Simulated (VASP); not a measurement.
# SnAu (P6_3/mmc) in VASP: notebook

The runs below take SnAu through single point, with r2SCAN+rVV10.

Program: VASP 6.6.1. These are calculated values, not measurements. Logs are shortened: lines on timing, memory, paths and dates and some standing lists are left out, and cuts for length are marked.

## 1. The cell of the first run

It takes space group P6_3/mmc (No. 194, hexagonal). Conventional cell: a = 4.361 Å, b = 4.361 Å, c = 5.594 Å, α = 90.00°, β = 90.00°, γ = 120.00°. Sn (site symmetry -6m2) has 6 Au at 2.88 Å and 6 Sn at 3.76 Å within 3.8 Å. Au (site symmetry -3m) has 2 Au at 2.80 Å and 6 Sn at 2.88 Å within 3.7 Å.

## 2. Single point, r2SCAN+rVV10

File POSCAR:

```
SnAu
1.0
    4.3610265800      0.0000000000      0.0000000000
   -2.1805132900      3.7767598000      0.0000000000
    0.0000000000      0.0000000000      5.5940042400
Sn Au
2 2
Direct
    0.6666666700      0.3333333300      0.7500000000
    0.3333333300      0.6666666700      0.2500000000
    0.0000000000      0.0000000000      0.5000000000
    0.0000000000      0.0000000000      0.0000000000
```

File INCAR.step1:

```
SYSTEM = SnAu
PREC = Accurate ; ENCUT = 550
ISMEAR = 0 ; SIGMA = 0.1
LREAL = .FALSE. ; LASPH = .TRUE.
NELM = 120 ; NBANDS = 33
GGA = PE ; ALGO = Normal
EDIFF = 1E-5 ; LWAVE = .TRUE.
LCHARG = .FALSE. ; GGA_COMPAT = .FALSE.
```

File INCAR.step2:

```
SYSTEM = SnAu
PREC = Accurate ; ENCUT = 550
EDIFF = 1E-6 ; ISMEAR = 0
SIGMA = 0.1 ; LREAL = .FALSE.
LASPH = .TRUE. ; NELM = 120
ALGO = Normal ; ISIF = 2
LWAVE = .FALSE. ; LCHARG = .FALSE.
METAGGA = R2SCAN ; LMIXTAU = .TRUE.
LUSE_VDW = .TRUE. ; IVDW_NL = 2
BPARAM = 11.95 ; CPARAM = 0.0093
NBANDS = 33 ; ISTART = 1
GGA_COMPAT = .FALSE.
```

File KPOINTS:

```
regular mesh
0
G
  6 6 4
  0 0 0
```

Potentials or basis: VASP PAW PBE potentials, release 64 (Sn_d, Au).

Command:

```bash
$ cat potpaw_PBE.64/Sn_d/POTCAR potpaw_PBE.64/Au/POTCAR > POTCAR
$ cp INCAR.step1 INCAR
$ mpirun -np 1 vasp_std > vasp.out
$ cp INCAR.step2 INCAR
$ mpirun -np 1 vasp_std > vasp.out
```

OUTCAR:

```text
SYSTEM = SnAu
   PREC = Accurate
   ENCUT = 550
   EDIFF = 1E-6
   ISMEAR = 0
   LREAL = .FALSE.
   LASPH = .TRUE.
   NELM = 120
   ISIF = 2
   METAGGA = R2SCAN
   IVDW_NL = 2
   BPARAM = 11.95
   ISTART = 1

 ion  position               nearest neighbor table
   1  0.667  0.333  0.750-   3 2.88   4 2.88   3 2.88   4 2.88   3 2.88   4 2.88
   2  0.333  0.667  0.250-   3 2.88   4 2.88   3 2.88   4 2.88   3 2.88   4 2.88
   3  0.000  0.000  0.500-   4 2.80   4 2.80   1 2.88   2 2.88   2 2.88   1 2.88   1 2.88   2 2.88

   4  0.000  0.000  0.000-   3 2.80   3 2.80   1 2.88   2 2.88   2 2.88   1 2.88   1 2.88   2 2.88

  LATTYP: Found a hexagonal cell.
 ALAT       =     4.3610265800
 C/A-ratio  =     1.2827264722

  Lattice vectors:

 A1 = (   4.3610265800,   0.0000000000,   0.0000000000)
 A2 = (  -2.1805132900,   3.7767598000,   0.0000000000)
 A3 = (   0.0000000000,   0.0000000000,   5.5940042400)

Analysis of symmetry for initial positions (statically):
=====================================================================
 Subroutine PRICEL returns:
 Original cell was already a primitive cell.

 Routine SETGRP: Setting up the symmetry group for a
 hexagonal supercell.

 Subroutine GETGRP returns: Found 24 space group operations
 (whereof 12 operations were pure point group operations)
 out of a pool of 24 trial point group operations.

The static configuration has the point symmetry D_3d.
 The point group associated with its full space group is D_6h.

Analysis of symmetry for dynamics (positions and initial velocities):
=====================================================================
 Subroutine PRICEL returns:
 Original cell was already a primitive cell.

 Routine SETGRP: Setting up the symmetry group for a
 hexagonal supercell.

 Subroutine GETGRP returns: Found 24 space group operations
 (whereof 12 operations were pure point group operations)
 out of a pool of 24 trial point group operations.

The dynamic configuration has the point symmetry D_3d.
 The point group associated with its full space group is D_6h.

 Subroutine INISYM returns: Found 24 space group operations
 (whereof 12 operations are pure point group operations),
 and found     1 'primitive' translations

----------------------------------------------------------------------------------------

                                     Primitive cell

  volume of cell :      92.1363
[... 88 lines left out ...]
   NELM   =    120;   NELMIN=  2; NELMDL=  0     # of ELM steps
   EDIFF  = 0.1E-05   stopping-criterion for ELM
   LREAL  =      F    real-space projection
   EDIFFG = 0.1E-04   stopping-criterion for IOM
   NSW    =      0    number of steps for IOM
   IBRION =     -1    ionic relax: 0-MD 1-quasi-New 2-CG
   NFREE  =      0    steps in history (QN), initial steepest desc. (CG)
   ISIF   =      2    stress and relaxation
   ISYM   =      2    0-nonsym 1-usesym 2-fastsym
   POTIM  = 0.5000    time-step for ionic-motion
   TEBEG  =    0.0;   TEEND  =   0.0 temperature during run
   PSTRESS=    0.0 pullay stress
   NELECT =      50.0000    total number of electrons
   NUPDOWN=      -1.0000    fix difference up-down
   EMIN   =  10.00;   EMAX   =-10.00  energy-range for DOS
   EFERMI =   0.00;   METHOD = LEGACY
   ISMEAR =     0;   SIGMA  =   0.10  broadening in eV -4-tet -1-fermi 0-gaus
   EFERMI_NEDOS =   21; number of points for ismear=-14 and -15
   IALGO  =     38    algorithm
   IMIX   =      4    mixing-type and parameters
     AMIX     =   0.40;   BMIX     =  1.00
     AMIX_MAG =   1.60;   BMIX_MAG =  1.00
  volume/ion in A,a.u.               =      23.03       155.44
  Fermi-wavevector in a.u.,A,eV,Ry     =   1.335328  2.523404 24.260550  1.783100
  Thomas-Fermi vector in A             =   2.464040
   LORBIT       =      0    0 simple, 1 ext, 2 COOP (PROOUT), +10 PAW based schemes
   METAGGA = R2SCAN    functional components
   LHFCALC =     F    Hartree Fock is set to
   AEXX    =    0.0000 exact exchange contribution
   IVDW_NL    =     2    kernel type
   BPARAM     =11.9500
   IVDW    =     0    specifies the selected vdW correction
   LEPSILON=     F    determine dielectric tensor
   LRPA    =     F    only Hartree local field effects (RPA)
 non-spin polarized calculation
 Gauss-broadening in eV      SIGMA  =   0.10
  energy-cutoff  :      550.00
  volume of cell :       92.14
 maximum number of plane-waves:      2733
 NGX is ok and might be reduce to    36
   NGX = 17   NGY = 17   NGZ = 21

 number of electron      49.9999984 magnetization

 Free energy of the ion-electron system (eV)
  ---------------------------------------------------
  ext. energy  EPLUGINS =         0.00000000
  ---------------------------------------------------
  free energy    TOTEN  =      -150.01935690 eV

  energy without entropy =     -150.01230331  energy(sigma->0) =     -150.01583010

 E-fermi :   8.1638     XC(G=0): -11.8649

 val. band max:        8.1297025876   @ k =   0.1667   0.0000   0.0000
 cond. band min:       8.2681940889   @ k =   0.0000   0.0000   0.5000
 fundamental gap:      0.1384915013
 Fermi energy:         8.1637928283

 k-point     1 :       0.0000    0.0000    0.0000
  band No.  band energies     occupation
      1     -14.1590      2.00000
      2     -14.1590      2.00000
      3     -14.1416      2.00000
      4     -14.1416      2.00000
      5     -14.1357      2.00000
      6     -14.1357      2.00000
[... 745 lines left out ...]
     32      15.2782      0.00000
     33      17.0490      0.00000

------------------------ aborting loop because EDIFF is reached ----------------------------------------

  FORCE on cell =-STRESS in cart. coord.  units (eV):
  Direction    XX          YY          ZZ          XY          YZ          ZX
  --------------------------------------------------------------------------------------
  -------------------------------------------------------------------------------------
  Total       -0.9215171     -0.9215171     -0.3263309      0.0000000      0.0000000      0.0000000
  in kB      -16.0244487    -16.0244486     -5.6746343      0.0000000      0.0000000      0.0000000
  external PRESSURE =     -12.5745105 kB  Pullay stress =       0.0000000 kB

 VOLUME and BASIS-vectors are now :
 -----------------------------------------------------------------------------
  energy-cutoff  :      550.00
  volume of cell :       92.14
      direct lattice vectors                 reciprocal lattice vectors
     4.361026580  0.000000000  0.000000000     0.229303808  0.132388615  0.000000000
    -2.180513290  3.776759800  0.000000000     0.000000000  0.264777230  0.000000000
     0.000000000  0.000000000  5.594004240     0.000000000  0.000000000  0.178762825

 POSITION                                       TOTAL-FORCE (eV/Angst)
 -----------------------------------------------------------------------------------
      2.18051      1.25892      4.19550        -0.000000     -0.000000      0.000000
     -0.00000      2.51784      1.39850         0.000000      0.000000      0.000000
      0.00000      0.00000      2.79700         0.000000      0.000000      0.000000
      0.00000      0.00000      0.00000         0.000000      0.000000      0.000000
 -----------------------------------------------------------------------------------
    total drift:                               -0.000005      0.000003      0.000000

  FREE ENERGIE OF THE ION-ELECTRON SYSTEM (eV)
  ---------------------------------------------------
  free  energy   TOTEN  =      -150.0193569013 eV

  energy  without entropy=     -150.0123033057  energy(sigma->0) =     -150.01583010
```

OUTCAR.step1:

```text
SYSTEM = SnAu
   PREC = Accurate
   ENCUT = 550
   ISMEAR = 0
   LREAL = .FALSE.
   LASPH = .TRUE.
   NELM = 120
[... 982 lines left out ...]
     -0.00000      2.51784      1.39850         0.000000     -0.000000      0.000000
      0.00000      0.00000      2.79700         0.000000      0.000000      0.000000
      0.00000      0.00000      0.00000         0.000000      0.000000      0.000000
 -----------------------------------------------------------------------------------
    total drift:                               -0.000005      0.000003      0.000000

  FREE ENERGIE OF THE ION-ELECTRON SYSTEM (eV)
  ---------------------------------------------------
  free  energy   TOTEN  =       -14.8382521028 eV

  energy  without entropy=      -14.8282098164  energy(sigma->0) =      -14.83323096
```

Run time: 11 min. Hardware: 1 thread of Oxide Virtual Turin-like, shared host; peak memory 0.48 GiB.

Results:

```yaml
Free_energy: -150.0194 eV
Pressure: -1.3 GPa
Band_gap_on_the_k_mesh: zero (bands 25 and 26 overlap by 4.95 eV)
```

Caveat: the PAW data sets were made with another functional, which shifts forces and pressure a little; spin-orbit coupling is left out, which moves the levels of the heavy elements.

## 3. Single point, r2SCAN+rVV10

This run uses another cell than the first one, of 22.63 Å³/atom.

File POSCAR:

```
SnAu
1.0
    4.3292763979      0.0000000000      0.0000000000
   -2.1646381990      3.7492633406      0.0000000000
    0.0000000000      0.0000000000      5.5775534379
Sn Au
2 2
Direct
    0.6666666667      0.3333333333      0.7500000000
    0.3333333333      0.6666666667      0.2500000000
    0.0000000000      0.0000000000      0.5000000000
    0.0000000000      0.0000000000      0.0000000000
```

File INCAR.step1:

```
SYSTEM = SnAu
PREC = Accurate
ENCUT = 550
ISMEAR = 0
SIGMA = 0.1
LREAL = .False.
LASPH = .True.
NELM = 120
NBANDS = 33
GGA = PE
ALGO = Normal
EDIFF = 1E-5
LWAVE = .True.
LCHARG = .False.
GGA_COMPAT = .False.
```

File INCAR.step2:

```
SYSTEM = SnAu
PREC = Accurate
ENCUT = 550
EDIFF = 1E-6
ISMEAR = 0
SIGMA = 0.1
LREAL = .False.
LASPH = .True.
NELM = 120
ALGO = Normal
ISIF = 2
LWAVE = .False.
LCHARG = .True.
METAGGA = R2SCAN
LMIXTAU = .True.
LUSE_VDW = .True.
IVDW_NL = 2
BPARAM = 11.95
CPARAM = 0.0093
LELF = .True.
LVHAR = .True.
NBANDS = 33
ISTART = 1
GGA_COMPAT = .False.
```

File KPOINTS:

```
Automatic mesh
0
Gamma
  12 12 8
  0 0 0
```

Potentials or basis: VASP PAW PBE potentials, release 64 (Sn_d, Au).

Command:

```bash
$ cat potpaw_PBE.64/Sn_d/POTCAR potpaw_PBE.64/Au/POTCAR > POTCAR
$ cp INCAR.step1 INCAR
$ mpirun -np 1 vasp_std > vasp.out
$ cp INCAR.step2 INCAR
$ mpirun -np 1 vasp_std > vasp.out
```

OUTCAR:

```text
SYSTEM = SnAu
   PREC = Accurate
   ENCUT = 550
   EDIFF = 1E-6
   ISMEAR = 0
   LREAL = .False.
   LASPH = .True.
   NELM = 120
   ISIF = 2
   METAGGA = R2SCAN
   IVDW_NL = 2
   BPARAM = 11.95
   ISTART = 1

 ion  position               nearest neighbor table
   1  0.667  0.333  0.750-   3 2.86   4 2.86   3 2.86   4 2.86   3 2.86   4 2.86   2 3.74   2 3.74
                             2 3.74   2 3.74   2 3.74   2 3.74
   2  0.333  0.667  0.250-   3 2.86   4 2.86   3 2.86   4 2.86   3 2.86   4 2.86   1 3.74   1 3.74
                             1 3.74   1 3.74   1 3.74   1 3.74
[... 1075 lines left out ...]
  -------------------------------------------------------------------------------------
  Total        0.2168117      0.2168117      0.2910970     -0.0000000     -0.0000000      0.0000000
  in kB        3.8369682      3.8369682      5.1516134     -0.0000000     -0.0000000      0.0000000
  external PRESSURE =       4.2751833 kB  Pullay stress =       0.0000000 kB

 VOLUME and BASIS-vectors are now :
 -----------------------------------------------------------------------------
  energy-cutoff  :      550.00
  volume of cell :       90.53
      direct lattice vectors                 reciprocal lattice vectors
     4.329276398  0.000000000  0.000000000     0.230985483  0.133359531  0.000000000
    -2.164638199  3.749263341  0.000000000     0.000000000  0.266719062  0.000000000
     0.000000000  0.000000000  5.577553438     0.000000000  0.000000000  0.179290080

 POSITION                                       TOTAL-FORCE (eV/Angst)
 -----------------------------------------------------------------------------------
      2.16464      1.24975      4.18317         0.000000     -0.000000      0.000000
     -0.00000      2.49951      1.39439        -0.000000      0.000000      0.000000
      0.00000      0.00000      2.78878        -0.000000      0.000000      0.000000
      0.00000      0.00000      0.00000        -0.000000      0.000000      0.000000
 -----------------------------------------------------------------------------------
    total drift:                               -0.000000      0.000000     -0.000000

  FREE ENERGIE OF THE ION-ELECTRON SYSTEM (eV)
  ---------------------------------------------------
  free  energy   TOTEN  =      -150.0323769161 eV

  energy  without entropy=     -150.0255534629  energy(sigma->0) =     -150.02896519
```

Run time: 45 min. Hardware: 1 thread of Oxide Virtual Turin-like, shared host; peak memory 0.63 GiB.

What came out:

| Item | Value |
| --- | --- |
| Free energy | -150.0324 eV |
| Pressure | 0.4 GPa |
| Band gap on the k mesh | zero (bands 25 and 26 overlap by 5.05 eV) |

Stress tensor (GPa, compression positive):
```
0.38 0.00 0.00
0.00 0.38 0.00
0.00 0.00 0.52
```

Caveat: the PAW data sets were made with another functional, which shifts forces and pressure a little; spin-orbit coupling is left out, which moves the levels of the heavy elements.

The gap in the log of VASP goes by the Fermi energy; the results here count the filled bands.